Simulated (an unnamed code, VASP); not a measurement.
# Cross-check of CoTe2 (Mattagamite) between VASP and the unnamed code

Aim: how closely do two programs agree when they are given the same cell, functional and k mesh? The cell is taken from a series of runs on this material, whose earlier steps may have relaxed, scaled, displaced or heated it; both programs get it as it stands.

Calculated with the unnamed code; plane waves, with VASP 6.6.1 beside it; PBEsol, DFT+U.

### 1. The starting structure

Symmetry: Pnnm, No. 58, orthorhombic system. Conventional cell: a = 5.301 Å, b = 6.298 Å, c = 3.882 Å, α = 90.00°, β = 90.00°, γ = 90.00°. Nearest to Co lie 6 Te at 2.55 to 2.60 Å. Nearest to Te lie 3 Co at 2.55 to 2.60 Å and 1 Te at 2.92 Å. Farther neighbours and most contacts between anions are not listed.

### 2. The unnamed code: relaxation of cell and atoms, PBEsol, DFT+U

The unnamed code runs on its default PAW (the set named soft_2) files.

The relaxed volume is the usual yardstick between codes: in a stiff, nearly cubic crystal its relative difference is about their pressure difference at one cell divided by the bulk modulus.

input.yaml

```yaml
crystal:
  lattice:
    - [5.301, 0.0, 0.0]
    - [0.0, 6.298, 0.0]
    - [0.0, 0.0, 3.882]
  atoms:
    - { symbol: Co, position: [0.0, 0.0, 0.0], spin: 3.0 }
    - { symbol: Co, position: [0.5, 0.5, 0.5], spin: 3.0 }
    - { symbol: Te, position: [0.22, 0.36, 0.0] }
    - { symbol: Te, position: [0.28, 0.86, 0.5] }
    - { symbol: Te, position: [0.78, 0.64, 0.0] }
    - { symbol: Te, position: [0.72, 0.14, 0.5] }
kpoints:
  mp_grid: { grid: [6, 6, 8] }
hamiltonian:
  xc: pbesol
  hubbard: { sites: [{ species: Co, l: d, u_eff: 3.32 }] }
scf:
  occupations: { method: gaussian, width: 0.1 }
output:
  forces: true
  stress: true
  eigenvalues: true
  populations: true
magnetization:
  spin_polarized: true
relax:
  adjacent_minimum: "off"
  f_tol: 0.005
  max_steps: 60
  cell: { stress_tol: 0.03 }
```

Run with:

```console
> dft run input.yaml --threads 8 --pin off --max-ram 16384MiB --backend cpu --events-out ev --progress --plain --runs-dir out
```

Numbers of over 12 decimals in the logs are rounded to 6 here.

Output:

```text
Co: projections on atomic orbitals take those of the free atom [Ne] 3s2 3p6 3d7 4s2, of charge +0.00 (hamiltonian.pseudopotentials.projection_atoms); the dataset's partial waves leave at most 1.4e-6 of an orbital's norm unspanned inside its sphere
Te: projections on atomic orbitals take those of the free atom [Kr] 4d10 5s2 5p4, of charge +0.00 (hamiltonian.pseudopotentials.projection_atoms); the dataset's partial waves leave at most 7.8e-6 of an orbital's norm unspanned inside its sphere
Engine: dft, aarch64-unknown-linux-gnu
Pseudopotentials: kind: paw
Pseudopotential: Co, paw, valence charge 17, recommended cutoff 420 eV (normal), Co.paw
Pseudopotential: Te, paw, valence charge 16, recommended cutoff 420 eV (normal), Te.paw
Functional definition: PBEsol
  exchange = pbesol_x
  correlation = pbesol_c
Crystal: 6 atoms, lattice volume = 129.603 Å³
Basis set: ecut = 420 eV, 2557 PW (Γ), exchange–correlation on 72×90×54 points (8 copies of the dense FFT grid, shifted against one another)
Bands: 63, of which v1, the nominal top of the filled ones, is band 49 counted from 1 (48 counted from 0)
Symmetry: 8 space group operations
Space group: Pnnm (ITA 58), of the structure as read, at distance tolerance 5.1e-5 Å
Magnetic group: BNS 58.393 (UNI 491), of the structure as read, at distance tolerance 5.1e-5 Å
k-points: 80 of 288
Non-local potential: Co, projectors of the file, l = 0: 3, l = 1: 2, l = 2: 3, l = 3: 1
Non-local potential: Te, projectors of the file, l = 0: 2, l = 1: 2, l = 2: 2, l = 3: 2
PAW form: soft (Blöchl's): semilocal exchange-correlation on the pseudo side does not see the compensation charge
PAW frozen core: Co, regenerated for the run's functional, and the local potential with it (the file was generated under x = pbe(κ = 0.804, μ = 0.219515), c = pbe(β = 0.066725))
PAW frozen core: Te, regenerated for the run's functional, and the local potential with it (the file was generated under x = pbe(κ = 0.804, μ = 0.219515), c = pbe(β = 0.066725))
PAW one-centre angular grid: Co, 590 points (default); XC on 64 Gauss nodes
PAW one-centre angular grid: Te, 590 points (default); XC on 64 Gauss nodes
Initial density: superposition of atomic densities (chi_scale 0.1, normalization cell)
Starting moments: Σ|m| = 6 μB on 2 of 6 sites
Initial wavefunctions: pseudopotential atomic-orbital guess
Functional: x = pbesol(κ = 0.804, μ = 0.123457), c = pbesol(β = 0.046)
SCF iter   1: F=—  HF=-37790.351496 eV  |F-HF|=—  |Δ(HF+E_count)|=         —  Δρ=1.85e-1 (↑3.06e-2 ↓1.85e-1)  dr2=3.87e1  dr2_m=1.30e1  M=1.692 μB ∫|m|=2.302 μB  β_m=0.30  ethr=3.10e-3  ⟨swp⟩=7.4  Hψ=40262  notcnv=0  defer=131
preconditioner: auto → Kerker (q_TF=auto, 2.604 Å⁻¹)  [metal: Δε(μ)=0.014 eV  Ē_g=10.172 eV  σ=0.100 eV  W_gap=0.08  n_scr=42 (ndim 8)  ℏωp=21.1 eV  f_vac=0.000  D(μ)=2.46/eV (n_scr^D=10)]
spin=Collinear: Kerker preconditioning applied to the charge; magnetization (m = ρ↑ − ρ↓) channel mixes plain (no charge-response kernel on spin).
SCF iter   2: F=—  HF=-37789.008271 eV  |F-HF|=—  |Δ(HF+E_count)|=    1.34e0  Δρ=7.39e-2 (↑7.39e-2 ↓3.00e-2)  dr2=3.26e0  dr2_m=2.17e0  M=2.273 μB ∫|m|=3.719 μB  β_m=0.30  ethr=3.10e-3  ⟨swp⟩=3.0  Hψ=21436  notcnv=0  defer=1252
SCF iter   3: F=—  HF=-37789.051706 eV  |F-HF|=—  |Δ(HF+E_count)|=   4.34e-2  Δρ=5.29e-2 (↑3.73e-2 ↓5.29e-2)  dr2=3.29e0  dr2_m=2.14e0  M=2.044 μB ∫|m|=3.108 μB  β_m=0.30  ethr=3.10e-3  ⟨swp⟩=2.1  Hψ=14739  notcnv=0  defer=1243
SCF iter   4: F=—  HF=-37789.262759 eV  |F-HF|=—  |Δ(HF+E_count)|=   2.11e-1  Δρ=4.81e-2 (↑4.81e-2 ↓2.78e-2)  dr2=7.11e0  dr2_m=1.81e-1  M=2.387 μB ∫|m|=4.011 μB  β_m=1.00  ethr=3.10e-3  ⟨swp⟩=3.1  Hψ=14575  notcnv=0  defer=1232
SCF iter   5: F=—  HF=-37788.915777 eV  |F-HF|=—  |Δ(HF+E_count)|=   3.47e-1  Δρ=1.47e-2 (↑1.47e-2 ↓1.43e-2)  dr2=5.41e-2  dr2_m=2.39e-1  M=2.012 μB ∫|m|=3.428 μB  β_m=0.30  ethr=3.10e-3  ⟨swp⟩=2.1  Hψ=12726  notcnv=0  defer=1210
SCF iter   6: F=—  HF=-37789.087986 eV  |F-HF|=—  |Δ(HF+E_count)|=   1.72e-1  Δρ=1.23e-2 (↑1.23e-2 ↓1.03e-2)  dr2=2.30e-2  dr2_m=1.48e-1  M=2.006 μB ∫|m|=3.381 μB  β_m=0.30  ethr=5.52e-5  ⟨swp⟩=2.0  Hψ=18640  notcnv=0  defer=1208
Mixer restart at iter 6: flushing history
spin-set hold released at iteration 6 (site moments contracting): the magnetisation degrees of freedom join the quasi-Newton model from the next iteration; the mixer history was flushed
SCF iter   7: F=—  HF=-37789.202730 eV  |F-HF|=—  |Δ(HF+E_count)|=   1.15e-1  Δρ=1.31e-2 (↑7.68e-3 ↓1.31e-2)  dr2=2.00e-2  dr2_m=1.26e-1  M=2.003 μB ∫|m|=3.263 μB  β_m=0.65  ethr=2.35e-5  ⟨swp⟩=1.5  Hψ=10141  notcnv=0  defer=1208
SCF iter   8: F=—  HF=-37789.380527 eV  |F-HF|=—  |Δ(HF+E_count)|=   1.78e-1  Δρ=1.16e-2 (↑1.16e-2 ↓2.80e-3)  dr2=1.47e-1  dr2_m=3.43e-2  M=2.000 μB ∫|m|=3.160 μB  β_m=0.73  ethr=2.04e-5  ⟨swp⟩=2.3  Hψ=19030  notcnv=0  defer=1205
Mixer restart at iter 8: flushing history
[...]
preconditioner: auto → Kerker (q_TF=auto, 2.599 Å⁻¹)  [metal: Δε(μ)=0.007 eV  Ē_g=9.514 eV  σ=0.100 eV  W_gap=0.04  n_scr=42 (ndim 8)  ℏωp=21.0 eV  f_vac=0.004  D(μ)=1.61/eV (n_scr^D=4)]
spin=Collinear: Kerker preconditioning applied to the charge; magnetization (m = ρ↑ − ρ↓) channel mixes plain (no charge-response kernel on spin).
SCF iter   2: F=—  HF=-37789.432829 eV  |F-HF|=—  |Δ(HF+E_count)|=   2.43e-4  Δρ=1.31e-4 (↑1.26e-4 ↓1.31e-4)  dr2=2.49e-6  dr2_m=8.46e-7  M=2.000 μB ∫|m|=3.145 μB  β_m=0.65  ethr=3.80e-9  ⟨swp⟩=2.1  Hψ=13989  notcnv=0
SCF iter   3: F=—  HF=-37789.433061 eV  |F-HF|=—  |Δ(HF+E_count)|=   2.33e-4  Δρ=5.29e-5 (↑5.00e-5 ↓5.29e-5)  dr2=8.66e-6  dr2_m=1.40e-8  M=2.000 μB ∫|m|=3.144 μB  β_m=0.45  ethr=2.55e-9  ⟨swp⟩=2.0  Hψ=17913  notcnv=0  recentre
SCF iter   4: F=—  HF=-37789.433062 eV  |F-HF|=—  |Δ(HF+E_count)|=   9.89e-7  Δρ=3.00e-6 (↑3.00e-6 ↓2.02e-6)  dr2=9.77e-9  dr2_m=4.20e-10  M=2.000 μB ∫|m|=3.145 μB  β_m=0.72  ethr=2.55e-9  ⟨swp⟩=2.0  Hψ=17574  notcnv=0
SCF iter   5: F=—  HF=-37789.433062 eV  |F-HF|=—  |Δ(HF+E_count)|=   8.76e-9  Δρ=2.35e-6 (↑2.35e-6 ↓2.35e-6)  dr2=1.89e-8  dr2_m=3.20e-11  M=2.000 μB ∫|m|=3.145 μB  β_m=0.72  ethr=9.97e-12  ⟨swp⟩=2.0  Hψ=17929  notcnv=0
SCF iter   6: F=—  HF=-37789.433062 eV  |F-HF|=—  |Δ(HF+E_count)|=   4.78e-9  Δρ=1.45e-6 (↑1.36e-6 ↓1.45e-6)  dr2=7.52e-9  dr2_m=1.26e-11  M=2.000 μB ∫|m|=3.145 μB  β_m=0.84  ethr=9.97e-12  ⟨swp⟩=1.7  Hψ=10319  notcnv=0
SCF iter   7: F=—  HF=-37789.433062 eV  |F-HF|=—  |Δ(HF+E_count)|=  5.46e-10  Δρ=2.73e-7 (↑1.97e-7 ↓2.73e-7)  dr2=2.01e-10  dr2_m=4.06e-12  M=2.000 μB ∫|m|=3.145 μB  β_m=0.92  ethr=7.67e-12  ⟨swp⟩=2.0  Hψ=11171  notcnv=0
SCF iter   8: F=—  HF=-37789.433062 eV  |F-HF|=—  |Δ(HF+E_count)|=  2.91e-11  Δρ=1.82e-7 (↑1.40e-7 ↓1.82e-7)  dr2=1.07e-10  dr2_m=1.54e-12  M=2.000 μB ∫|m|=3.145 μB  β_m=0.96  ethr=1.00e-12  ⟨swp⟩=1.0  Hψ=10080  notcnv=0
SCF iter   9: F=-37789.433062 eV  HF=-37789.433062 eV  |F-HF|=7.28e-12  |Δ(HF+E_count)|=  1.46e-11  Δρ=3.22e-8 (↑1.95e-8 ↓3.22e-8)  dr2=1.21e-12  dr2_m=1.17e-13  M=2.000 μB ∫|m|=3.145 μB  ethr=1.00e-12  ⟨swp⟩=4.4  Hψ=39466  notcnv=0
SCF 7 converged in 9 iterations: F = -37789.433062 eV  dr2 = 1.21e-12
relax step   7: F+E_penalty+E_count = -37789.43306242 eV  Δ(F+E_penalty+E_count) = -5.916e-4 eV  max|allowed force component| = 5.272e-4 eV/Å  Δτ_max = 0.0000 Å  P = +0.003 GPa  Ω = 131.186 Å³  stress off target by 6.48e-3 GPa  SCF on the basis re-selected at this cell (its energy is not comparable with the rows above)  (9 SCF iters)
basis re-selected at this cell: Δ(F+E_penalty+E_count) = -5.916e-4 eV, ΔP = +0.004 GPa vs the last step (what re-selecting the basis moved, of the pressure what is left beyond the Pulay correction that the steps carried, after the strain that the cell walked since its last selection, with what the two solves' SCF thresholds leave and, on support functions, any second-order correction that the steps lacked; it is no m [...]
SCF converged after 9 iterations
Magnetization: 2.0000 μB (50.0000 up, 48.0000 down)
Absolute magnetization: 3.1518 μB (∫|ρ↑−ρ↓|, with the PAW one-centre terms)
Spin contamination: 0.4011 ħ² per cell (⟨S²⟩ above its minimum at these occupations)
Per-site moments (μB) at R_I (Å): [(1.259387, 1.068622), (1.259387, 1.068622), (-0.065203, 1.068622), (-0.065203, 1.068622), (-0.065203, 1.068622), (-0.065203, 1.068622)]
Free energy (F): -37789.433062 eV
Harris-Foulkes:  -37789.433062 eV  (|F-HF|=7.28e-12)
Internal energy: -37789.424993 eV  (E = F + TS)
E sigma→0 (E₀):  -37789.429027 eV
Entropy (-TS):   -0.008070 eV (-1.345 meV/atom)
Fermi energy:    13.014756 eV
--- Per-component energies (eV) ---
  E_band       = -1486.133328
  E_kinetic    = 1635.723129
  E_local      = -11695.623522  (includes V_loc(G=0)·N_el)
  E_nonlocal   = -300.226172
  E_hartree    = 6118.804249
  E_xc         = -809.774292
  E_vxc        = -826.876377  (∫ρ·V_xc dr)
  E_hubbard    = 3.153313  (on-site DFT+U / exact-exchange correction)
  E_vhub       = -20.254987  (the Hubbard potential's part of the band-sum identity)
  E_paw        = -21316.991684  (= ΣΔE_a)
  E_vpaw       = -2516.483255  (= ΣTr[D̂ρ^β])
  E_aug_tail   = -0.000569  (compensation charges beyond the density's cutoff)
  E_ewald      = -11426.365544
  E_core_change = 1.876099  (= ΣΔE_core)
  E_smearing   = -0.008070  (= −TS)
  E_closure    = 0.000000  (closes the sum)
  Σ components = -37789.433062   (vs F -37789.433062, Δ=0.00e0)
--- Forces (eV/Å), atoms counted from 1 ---
  atom   1  Co     0.00000000     0.00000000     0.00000000
  atom   2  Co     0.00000000     0.00000000     0.00000000
  atom   3  Te    -0.00052717     0.00000859     0.00000000
  atom   4  Te     0.00052717     0.00000859    -0.00000000
  atom   5  Te     0.00052717    -0.00000859    -0.00000000
  atom   6  Te    -0.00052717    -0.00000859     0.00000000
  max |Σ_I F_I| component: 8.67e-19 eV/Å
--- Stress (GPa, compression-positive) ---
        0.004666       0.000000       0.000000
        0.000000       0.006482      -0.000000
       -0.000000      -0.000000      -0.000713
  P = ⅓ Tr σ = 0.0035 GPa (0.035 kbar)
--- Band table (eV; the first three rows and the last of 160) ---
  k-point 0 ↑: bands = [... 45 lower, 10.3719, 10.4565, 11.5372, 12.5808, 14.2608, 14.2977, 14.4434, 14.7727, ... 10 higher]
  k-point 1 ↑: bands = [... 45 lower, 10.1611, 10.6341, 11.7079, 12.0457, 13.2571, 13.8654, 14.3691, 14.7852, ... 10 higher]
  k-point 2 ↑: bands = [... 45 lower, 10.3516, 10.6852, 11.2326, 11.9866, 12.4733, 12.6415, 13.8387, 14.3907, ... 10 higher]
  k-point 79 ↓: bands = [... 45 lower, 11.1715, 11.4357, 11.4357, 13.7491, 13.7491, 14.9635, 14.9635, 15.4059, ... 10 higher]
Occupation matrices written to <dir>
--- Relaxed structure (6 steps of the walk, 5 accepted, 1 SCFs on fresh bases) ---
  F+E_penalty+E_count = -37789.43306242 eV   max|allowed force component| = 5.272e-4 eV/Å   (the final SCF, on the basis selected at the relaxed cell)
  cell:  # Å, volume = 131.1856 Å³
    - [5.272935, 0, 0]
    - [0, 6.347495, 0]
    - [0, 0, 3.919506]
  atoms:
    - { symbol: Co, position: [0, -3.686884173927897e-19, 0] }
    - { symbol: Co, position: [0.500000, 0.5, 0.5] }
    - { symbol: Te, position: [0.218054, 0.365729, 0.0] }
    - { symbol: Te, position: [0.281946, 0.865729, 0.5] }
    - { symbol: Te, position: [0.781946, 0.634271, 0] }
    - { symbol: Te, position: [0.718054, 0.134271, 0.5] }
--- Löwdin populations: 6 sites ---
  site symbol       q [e]    m [muB]
     0     Co     16.6632     1.2545
     1     Co     16.6632     1.2545
     2     Te     16.0088    -0.1200
     3     Te     16.0088    -0.1200
     4     Te     16.0088    -0.1200
     5     Te     16.0088    -0.1200
  spilling = 0.006515 (of n_electrons = 98.000000)
```

It took 96 s on 8 threads of Arm Neoverse V2, shared host; peak memory 1.9 GiB.

(Continued in part 2 of 2.)

[Lines on the potential files, build, host, timing and source positions are cut from VASP's logs without a mark.]

[Logs are printed without paths, hosts, clocks, repeated set-up lines and the standing remarks that a program may print on its own settings, such as how far it seeks lower states.]

[Hosts, paths, dates, database ids (printed as entryN), source tags and the programs' standing remarks are cut or masked in the printed files.]

[VASP runs that did not converge can be left out without a line of their own.]
